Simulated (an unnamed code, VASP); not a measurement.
# PH4Cl in two plane-wave programs

Wanted: the spread between two codes on one cell, functional and k mesh. The cell is taken from a series of runs on this material, whose earlier steps may have relaxed, scaled, displaced or heated it; both programs get it as it stands.

Main program and level: unnamed code; plane waves, with VASP 6.6.1 beside it; PBE.

The structure was built from a prototype and need not be the compound's stable phase.

**1. Set-up**

It takes space group P-43m (No. 215, cubic). Conventional cell: a = 4.301 Å, b = 4.301 Å, c = 4.301 Å, α = 90.00°, β = 90.00°, γ = 90.00°. Nearest to Cl lie 4 H at 2.30 Å. Nearest to P lie 4 H at 1.43 Å. Nearest to H lie 1 P at 1.43 Å. As first built, before any earlier steps moved the atoms or strained the cell (in the runner's words): all Br replaced by Cl and N replaced by P in the P-43m structure of H4BrN. Farther neighbours and most contacts between anions are not listed.

**2. VASP: single point, PBE**

With cell and atoms fixed, the geometry can't cause a difference; cores, projectors, grids and the points listed under the comparison can.

Lines of VASP's logs that name or quote its potential files are left out.

Contents of INCAR:

```
SYSTEM = PH4Cl
PREC = Accurate
ENCUT = 500
EDIFF = 1E-06
NELM = 120
ISMEAR = -1
SIGMA = 0.05
LREAL = .FALSE.
ALGO = Normal
GGA = PE
NBANDS = 14
LORBIT = 11
LWAVE = .FALSE.
LCHARG = .FALSE.
ISIF = 2
LASPH = .TRUE.
GGA_COMPAT = .FALSE.
EFERMI = MIDGAP
KPAR = 2
```

Contents of POSCAR:

```
PH4Cl
1.0
    4.3009083819      0.0000000000      0.0000000000
    0.0000000000      4.3009083819      0.0000000000
    0.0000000000      0.0000000000      4.3009083819
Cl P H
1 1 4
Direct
    0.5000000000      0.5000000000      0.5000000000
    0.0000000000      0.0000000000      0.0000000000
    0.8080874739      0.1919125261      0.8080874739
    0.8080874739      0.8080874739      0.1919125261
    0.1919125261      0.8080874739      0.8080874739
    0.1919125261      0.1919125261      0.1919125261
```

Contents of KPOINTS:

```
Automatic mesh
0
Gamma
5 5 5
0 0 0
```

PAW data sets: Cl, P and H (PBE family, release 64).

Run with:

```
$ mpirun -np 2 vasp_std
```

Numbers of over 12 decimals in the logs are rounded to 6 here.

Log:

```text
[banner, memory and clock lines left out]
running    2 mpi-ranks, on    1 nodes
 distrk:  each k-point on    1 cores,    2 groups
 distr:  one band on    1 cores,    1 groups

 POSCAR found type information on POSCAR ClP H
 POSCAR found :  3 types and       6 ions
 LDA part: xc-table for (Slater+PW92), standard interpolation
 POSCAR, INCAR and KPOINTS ok, starting setup
 FFT: planning ... GRIDC
 FFT: planning ... GRID_SOFT
 FFT: planning ... GRID
 WAVECAR not read
 entering main loop
       N       E                     dE             d eps       ncg     rms          rms(c)
DAV:   1     0.553654819981E+02    0.55365E+02   -0.60617E+03   280   0.884E+02
DAV:   2    -0.176939561606E+02   -0.73059E+02   -0.67390E+02   424   0.155E+02
DAV:   3    -0.227473049996E+02   -0.50533E+01   -0.50247E+01   352   0.426E+01
DAV:   4    -0.228041956777E+02   -0.56891E-01   -0.56870E-01   322   0.562E+00
DAV:   5    -0.228052766391E+02   -0.10810E-02   -0.10809E-02   352   0.765E-01    0.829E+00
DAV:   6    -0.222005983299E+02    0.60468E+00   -0.63197E-01   346   0.450E+00    0.493E+00
DAV:   7    -0.220654685781E+02    0.13513E+00   -0.27780E-01   328   0.315E+00    0.148E+00
DAV:   8    -0.220642547075E+02    0.12139E-02   -0.24400E-02   334   0.129E+00    0.154E-01
DAV:   9    -0.220654455818E+02   -0.11909E-02   -0.44342E-03   304   0.488E-01    0.950E-02
DAV:  10    -0.220658015520E+02   -0.35597E-03   -0.43631E-04   340   0.155E-01    0.355E-02
DAV:  11    -0.220658843324E+02   -0.82780E-04   -0.69615E-05   310   0.714E-02    0.188E-02
DAV:  12    -0.220658856169E+02   -0.12845E-05   -0.80707E-06   358   0.189E-02    0.618E-03
DAV:  13    -0.220658868727E+02   -0.12558E-05   -0.13845E-06   226   0.875E-03    0.365E-03
DAV:  14    -0.220658868604E+02    0.12272E-07   -0.16317E-07   140   0.312E-03
   1 F= -.22065887E+02 E0= -.22065887E+02  d E =-.616591E-21
```

From OUTCAR (step 2):

```text
ion  position               nearest neighbor table
   1  0.500  0.500  0.500-
   2  0.000  0.000  0.000-   3 1.43   4 1.43   5 1.43   6 1.43
   3  0.808  0.192  0.808-   2 1.43
   4  0.808  0.808  0.192-   2 1.43
   5  0.192  0.808  0.808-   2 1.43
   6  0.192  0.192  0.192-   2 1.43

  LATTYP: Found a simple cubic cell.
 ALAT       =     4.3009083819

 Subroutine GETGRP returns: Found 24 space group operations
 (whereof 24 operations were pure point group operations)

The static configuration has the point symmetry T_d .

 Found     10 irreducible k-points:

   k-points           NKPTS =     10   k-points in BZ     NKDIM =     10   number of bands    NBANDS=     14

   dimension x,y,z NGX =    32 NGY =   32 NGZ =   32
   dimension x,y,z NGXF=    64 NGYF=   64 NGZF=   64

   ENCUT  =  500.0 eV  36.75 Ry    6.06 a.u.   7.84  7.84  7.84*2*pi/ulx,y,z

   NELECT =      16.0000    total number of electrons

 k-points in reciprocal lattice and weights: Automatic mesh
   0.00000000  0.00000000  0.00000000       0.008
   0.20000000  0.00000000  0.00000000       0.048
   0.40000000  0.00000000  0.00000000       0.048
   0.20000000  0.20000000  0.00000000       0.096
   0.40000000  0.20000000  0.00000000       0.192
   0.40000000  0.40000000  0.00000000       0.096
   0.20000000  0.20000000  0.20000000       0.064
   0.40000000  0.20000000  0.20000000       0.192
   0.40000000  0.40000000  0.20000000       0.192
   0.40000000  0.40000000  0.40000000       0.064

 average (electrostatic) potential at core
       1 -93.4273       2 -88.7110       3 -37.2997       4 -37.2997       5 -37.2997
       6 -37.2997

 E-fermi :   1.8595

 k-point     1 :       0.0000    0.0000    0.0000
  band No.  band energies     occupation
    ...
      4      -5.1499      2.00000
      5      -5.1499      2.00000
      6      -0.5682      2.00000
      7      -0.5682      2.00000
      8      -0.5682      2.00000
      9       4.4638      0.00000
     10       5.4491      0.00000
     11       5.4491      0.00000
     12       6.0393      0.00000
     13       6.0393      0.00000
    ...

 k-point     2 :       0.2000    0.0000    0.0000
  band No.  band energies     occupation
    ...
      4      -5.0900      2.00000
      5      -5.0900      2.00000
      6      -0.9798      2.00000
      7      -0.6945      2.00000
      8      -0.6945      2.00000
      9       5.1353      0.00000
     10       5.6807      0.00000
     11       5.7170      0.00000
     12       6.0156      0.00000
     13       6.0156      0.00000
    ...

 k-point     3 :       0.4000    0.0000    0.0000
  band No.  band energies     occupation
    ...
      4      -4.9866      2.00000
      5      -4.9866      2.00000
      6      -1.5374      2.00000
      7      -0.9055      2.00000
      8      -0.9055      2.00000
      9       5.9396      0.00000
     10       6.0166      0.00000
     11       6.0166      0.00000
     12       6.3841      0.00000
     13       6.3911      0.00000
    ...

  Total       -0.1393594     -0.1393594     -0.1393594      0.0000000     -0.0000000      0.0000000
  in kB       -2.8065083     -2.8065083     -2.8065083      0.0000000     -0.0000000      0.0000000
  external PRESSURE =      -2.8065083 kB  Pullay stress =       0.0000000 kB

  energy-cutoff  :      500.00
  volume of cell :       79.56
      direct lattice vectors                 reciprocal lattice vectors
     4.300908382  0.000000000  0.000000000     0.232509022  0.000000000  0.000000000
     0.000000000  4.300908382  0.000000000     0.000000000  0.232509022  0.000000000
     0.000000000  0.000000000  4.300908382     0.000000000  0.000000000  0.232509022

 POSITION                                       TOTAL-FORCE (eV/Angst)
 -----------------------------------------------------------------------------------
      2.15045      2.15045      2.15045         0.000000     -0.000000     -0.000000
      0.00000      0.00000      0.00000         0.000000     -0.000000      0.000000
      3.47551      0.82540      3.47551         0.014577     -0.014577      0.014577
      3.47551      3.47551      0.82540         0.014577      0.014577     -0.014577
      0.82540      3.47551      3.47551        -0.014577      0.014577      0.014577
      0.82540      0.82540      0.82540        -0.014577     -0.014577     -0.014577
 -----------------------------------------------------------------------------------
    total drift:                                0.000000      0.000000      0.000000

  FREE ENERGIE OF THE ION-ELECTRON SYSTEM (eV)
  ---------------------------------------------------
  free  energy   TOTEN  =       -22.0658868604 eV

  energy  without entropy=      -22.0658868604  energy(sigma->0) =      -22.06588686

 total charge
# of ion       s       p       d       tot
------------------------------------------
    1        1.597   3.520   0.000   5.117
    2        0.992   1.636   0.000   2.628
    3        0.535   0.029   0.000   0.564
    4        0.535   0.029   0.000   0.564
    5        0.535   0.029   0.000   0.564
    6        0.535   0.029   0.000   0.564
--------------------------------------------------
tot          4.731   5.271   0.000  10.002

[... 3 further parts left out ...]
```

The run ends at a pressure of -0.28 GPa, with forces up to 0.025 eV/Å.

**3. The unnamed code: single point, PBE**

The unnamed code runs on its default PAW (the set named soft_2) files.

The same cell, functional, mesh and smearing now go to the unnamed code, which takes its cutoff from its data sets.

Contents of input.yaml:

```yaml
crystal:
  lattice:
    - [4.3009083819, 0.0, 0.0]
    - [0.0, 4.3009083819, 0.0]
    - [0.0, 0.0, 4.3009083819]
  atoms:
    - { symbol: Cl, position: [0.5, 0.5, 0.5] }
    - { symbol: P, position: [0.0, 0.0, 0.0] }
    - { symbol: H, position: [0.8080874739, 0.1919125261, 0.8080874739] }
    - { symbol: H, position: [0.8080874739, 0.8080874739, 0.1919125261] }
    - { symbol: H, position: [0.1919125261, 0.8080874739, 0.8080874739] }
    - { symbol: H, position: [0.1919125261, 0.1919125261, 0.1919125261] }
kpoints:
  mp_grid: { grid: [5, 5, 5] }
  band_path:
    path:
      - [[0.0, 0.0, 0.0], [0.0, 0.5, 0.0], [0.5, 0.5, 0.0], [0.0, 0.0, 0.0], [0.5, 0.5, 0.5], [0.0, 0.5, 0.0]]
      - [[0.5, 0.5, 0.0], [0.5, 0.5, 0.5]]
    npoints: 11
scf:
  occupations: { method: fermi_dirac, width: 0.05 }
  n_extra_bands: 10
hamiltonian:
  xc: pbe
  pseudopotentials: { kind: paw }
output:
  forces: true
  stress: true
  populations: true
  write_bands: true
  write_density: true
  write_potential: true
  elf: true
  volumetric_format: npy
```

Run with:

```
$ dft run input.yaml --threads 2 --pin off --max-ram 5120MiB --backend cpu --events-out ev --progress --plain --runs-dir out
```

Log:

```text
scf.n_extra_bands = 10 over 8 filled bands (N_el = 16.0): the run solves 18 bands
Engine: dft, x86_64-unknown-linux-gnu
Pseudopotentials: kind: paw
Pseudopotential: Cl, paw, valence charge 7, recommended cutoff 420 eV (normal), Cl.paw
Pseudopotential: P, paw, valence charge 5, recommended cutoff 420 eV (normal), P.paw
Pseudopotential: H, paw, valence charge 1, recommended cutoff 420 eV (normal), H.paw
Functional definition: PBE
  parameter kappa = 0.804
  parameter beta = 0.066725
  exchange = pbe_x(kappa = kappa, mu = beta*pi^2/3)
  correlation = pbe_c(beta = beta)
Crystal: 6 atoms, lattice volume = 79.557 Å³
Basis set: ecut = 420 eV, 1551 PW (Γ), exchange–correlation on 60×60×60 points (8 copies of the dense FFT grid, shifted against one another)
Bands: 18, of which v1, the nominal top of the filled ones, is band 8 counted from 1 (7 counted from 0)
Symmetry: 24 space group operations
Space group: P-43m (ITA 215), of the structure as read, at distance tolerance 4.3e-5 Å
k-points: 10 of 125 (time reversal used)
Non-local potential: Cl, projectors of the file, l = 0: 2, l = 1: 2, l = 2: 2
Non-local potential: P, projectors of the file, l = 0: 2, l = 1: 2, l = 2: 2
Non-local potential: H, projectors of the file, l = 0: 2, l = 1: 1
PAW form: soft (Blöchl's): semilocal exchange-correlation on the pseudo side does not see the compensation charge
PAW one-centre angular grid: Cl, 110 points (default); XC on 64 Gauss nodes
PAW one-centre angular grid: P, 110 points (default); XC on 64 Gauss nodes
PAW one-centre angular grid: H, 110 points (default); XC on 64 Gauss nodes
Initial density: superposition of atomic densities (neutral atoms: chi_scale 0, normalization atom), corrected by the library's trained network
Initial wavefunctions: pseudopotential atomic-orbital guess
Functional: x = pbe(κ = 0.804, μ = 0.219515), c = pbe(β = 0.066725)
SCF iter   1: F=—  HF=-1900.012676 eV  |F-HF|=—  |Δ(HF+E_count)|=         —  Δρ=5.94e-3  dr2=8.62e-2  ethr=1.77e-3  ⟨swp⟩=6.8  Hψ=1252  notcnv=0  defer=3
preconditioner: auto → Resta (q_TF=auto, 2.088 Å⁻¹)  ε∞=2.4  [insulator: Δε(μ)=5.130 eV  Ē_g=13.893 eV  σ=0.050 eV  W_gap=1.00  n_scr=18 (ndim 8)  ℏωp=16.7 eV  f_vac=0.000  D(μ)=0.00/eV (n_scr^D=0)  ε∞_Penn≈2.4]
SCF iter   2: F=—  HF=-1899.985359 eV  |F-HF|=—  |Δ(HF+E_count)|=   2.73e-2  Δρ=2.43e-3  dr2=8.97e-3  ethr=5.39e-4  ⟨swp⟩=2.4  Hψ=330  notcnv=0  defer=42
SCF iter   3: F=—  HF=-1899.983148 eV  |F-HF|=—  |Δ(HF+E_count)|=   2.21e-3  Δρ=9.78e-4  dr2=1.22e-3  ethr=5.61e-5  ⟨swp⟩=2.7  Hψ=235  notcnv=0  defer=42
SCF iter   4: F=—  HF=-1899.983240 eV  |F-HF|=—  |Δ(HF+E_count)|=   9.14e-5  Δρ=2.61e-4  dr2=6.08e-5  ethr=7.62e-6  ⟨swp⟩=2.4  Hψ=220  notcnv=0  defer=42
SCF iter   5: F=—  HF=-1899.983295 eV  |F-HF|=—  |Δ(HF+E_count)|=   5.51e-5  Δρ=4.98e-5  dr2=1.93e-6  ethr=3.80e-7  ⟨swp⟩=2.8  Hψ=245  notcnv=0  defer=42
SCF iter   6: F=-1899.983298 eV  HF=-1899.983298 eV  |F-HF|=7.30e-8  |Δ(HF+E_count)|=   3.63e-6  Δρ=6.49e-6  dr2=2.61e-8  ethr=6.25e-10  ⟨swp⟩=14.1  Hψ=1494  notcnv=0
SCF 1 converged in 6 iterations: F = -1899.983298 eV  dr2 = 2.61e-8
  greatest PAW one-centre occupation: 0.907 electrons in one spin orbital (limit 2), on the Cl atom at site 0 (counted from 0), in its partial waves of l = 0
NSCF: frozen V_eff on 68 k-points
SCF converged after 6 iterations
Free energy (F): -1899.983298 eV
Harris-Foulkes:  -1899.983298 eV  (|F-HF|=7.30e-8)
Internal energy: -1899.983298 eV  (E = F + TS)
E sigma→0 (E₀):  -1899.983298 eV
Fermi energy:    2.583568 eV
--- Per-component energies (eV) ---
  E_band       = -75.569212
  E_kinetic    = 283.116036
  E_local      = -450.670264  (includes V_loc(G=0)·N_el)
  E_nonlocal   = 68.738839
  E_hartree    = 128.806030
  E_xc         = -203.389311
  E_vxc        = -227.440157  (∫ρ·V_xc dr)
  E_paw        = -1230.731026  (= ΣΔE_a)
  E_vpaw       = -6.921638  (= ΣTr[D̂ρ^β])
  E_aug_tail   = -0.004432  (compensation charges beyond the density's cutoff)
  E_ewald      = -495.849171
  E_smearing   = -0.000000  (= −TS)
  E_closure    = -0.000000  (closes the sum)
  Σ components = -1899.983298   (vs F -1899.983298, Δ=0.00e0)
--- Forces (eV/Å), atoms counted from 1 ---
  atom   1  Cl     0.00000000     0.00000000    -0.00000000
  atom   2  P     -0.00000000     0.00000000    -0.00000000
  atom   3  H     -0.00074674     0.00074674    -0.00074674
  atom   4  H     -0.00074674    -0.00074674     0.00074674
  atom   5  H      0.00074674    -0.00074674    -0.00074674
  atom   6  H      0.00074674     0.00074674     0.00074674
  max |Σ_I F_I| component: 4.85e-17 eV/Å
--- Stress (GPa, compression-positive) ---
       -0.014390       0.000000      -0.000000
       -0.000000      -0.014390      -0.000000
       -0.000000      -0.000000      -0.014390
  P = ⅓ Tr σ = -0.0144 GPa (-0.144 kbar)
--- Band table (eV; the first three rows and the last of 10) ---
  k-point 0: bands = [... 4 lower, -4.4036, 0.1814, 0.1814, 0.1814, 5.2118, 6.1861, 6.1861, 6.7753, ... 6 higher]
  k-point 1: bands = [... 4 lower, -4.3437, -0.2303, 0.0552, 0.0552, 5.8817, 6.4182, 6.4532, 6.7532, ... 6 higher]
  k-point 2: bands = [... 4 lower, -4.2402, -0.7878, -0.1556, -0.1556, 6.6763, 6.7564, 6.7564, 7.1190, ... 6 higher]
  k-point 9: bands = [... 4 lower, -4.7708, -0.7181, -0.7181, -0.5561, 5.5445, 6.1260, 6.1260, 8.2877, ... 6 higher]
--- Löwdin populations: 6 sites ---
  site symbol       q [e]
     0     Cl      7.6277
     1      P      4.4122
     2      H      0.9267
     3      H      0.9267
     4      H      0.9267
     5      H      0.9267
  spilling = 0.015829 (of n_electrons = 16.000000)
```

The job ended after 1.1 s (2 threads of AMD EPYC 9R45 (Zen 5), shared host; peak memory 0.38 GiB).

**4. Differences**

Known differences besides the potentials themselves: the cutoff is 420 eV in the unnamed code and 500 eV in VASP. Total energies have different zeros and are not compared.

The two programs side by side:

```tsv
quantity	unnamed code	VASP	difference
pressure (GPa)	-0.01	-0.28	+0.27
gap on the k mesh (eV)	4.852	4.855	-0.003
```

The largest component of a force difference here is 15 meV/Å. A gap on the mesh is an upper bound, since the band edges may lie between its points.

**5. Summary of results**

| Item | Value |
| --- | --- |
| r.m.s. force difference (single point, PBE) | 13 meV/Å |

**Reading.** The r.m.s. force difference is 13 meV/Å (single point, PBE), at about the 12 meV/Å picked in this series as the mark of a large difference. What causes the difference of the single point, PBE pair stays open here. How closely two codes agree says nothing of how well the functional describes the real material.

[Lines on the potential files, build, host, timing and source positions are cut from VASP's logs without a mark.]

[Logs are printed without paths, hosts, clocks, repeated set-up lines and the standing remarks that a program may print on its own settings, such as how far it seeks lower states.]

[Hosts, paths, dates, database ids (printed as entryN), source tags and the programs' standing remarks are cut or masked in the printed files.]

[VASP runs that did not converge can be left out without a line of their own.]
